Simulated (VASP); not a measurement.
Here is a VASP 6.6.1 calculation.

The input INCAR:

```
SYSTEM = Tl3Ge
  PREC = Accurate
  ENCUT = 520
  EDIFF = 1E-6
  ISMEAR = 1
  SIGMA = 0.15
  LREAL = .FALSE.
  LASPH = .TRUE.
  NELM = 100
  ALGO = Normal
  ISIF = 2
  LWAVE = .FALSE.
  LCHARG = .TRUE.
  GGA = PE
  IVDW = 13
  LELF = .TRUE.
  LVHAR = .TRUE.
  NBANDS = 34
```

Contents of KPOINTS:

```
Automatic mesh
0
G
  5 5 5
  0 0 0
```

The input POSCAR:

```
Tl3Ge
1.0
    4.8185230000      0.0000000000      0.0000000000
    0.0000000000      4.8185230000      0.0000000000
    0.0000000000      0.0000000000      4.8185230000
Tl Ge
3 1
Direct
    0.0000000000      0.5000000000      0.5000000000
    0.5000000000      0.0000000000      0.5000000000
    0.5000000000      0.5000000000      0.0041506495
    0.0000000000      0.0000000000      0.0000000000
```

Potentials or basis: VASP PAW PBE potentials, release 64 (Tl_d, Ge_d).

Command:

```sh
$ cat potpaw_PBE.64/Tl_d/POTCAR potpaw_PBE.64/Ge_d/POTCAR > POTCAR
$ mpirun -np 1 vasp_std > vasp.out
```

Problem. Estimate the pressure.

Solution. -0.9 GPa.

Problem. Estimate the band gap on the k mesh.

Solution. None (metal or under the smearing width).

Problem. Estimate the largest force.

Solution. 0.053 eV/Å.

Problem. What does it give for the dispersion energy per atom?

Solution. -0.368 eV.

Forces on the atoms (eV/Å):
```
Tl   0.000  0.000  0.028
Tl   0.000  0.000  0.028
Tl   0.000  0.000 -0.053
Ge   0.000  0.000 -0.003
```

Caveat: pairwise dispersion overbinds metals, which lowers pressure and volume. The run has no spin-orbit coupling, so splittings on Tl are missing.

The PBE+D4 single point behind this (4 atoms in its input) took 40 s (wall time) on one MPI rank of Intel Xeon Platinum 8259CL (Skylake/Cascade Lake). The host was shared with other jobs.
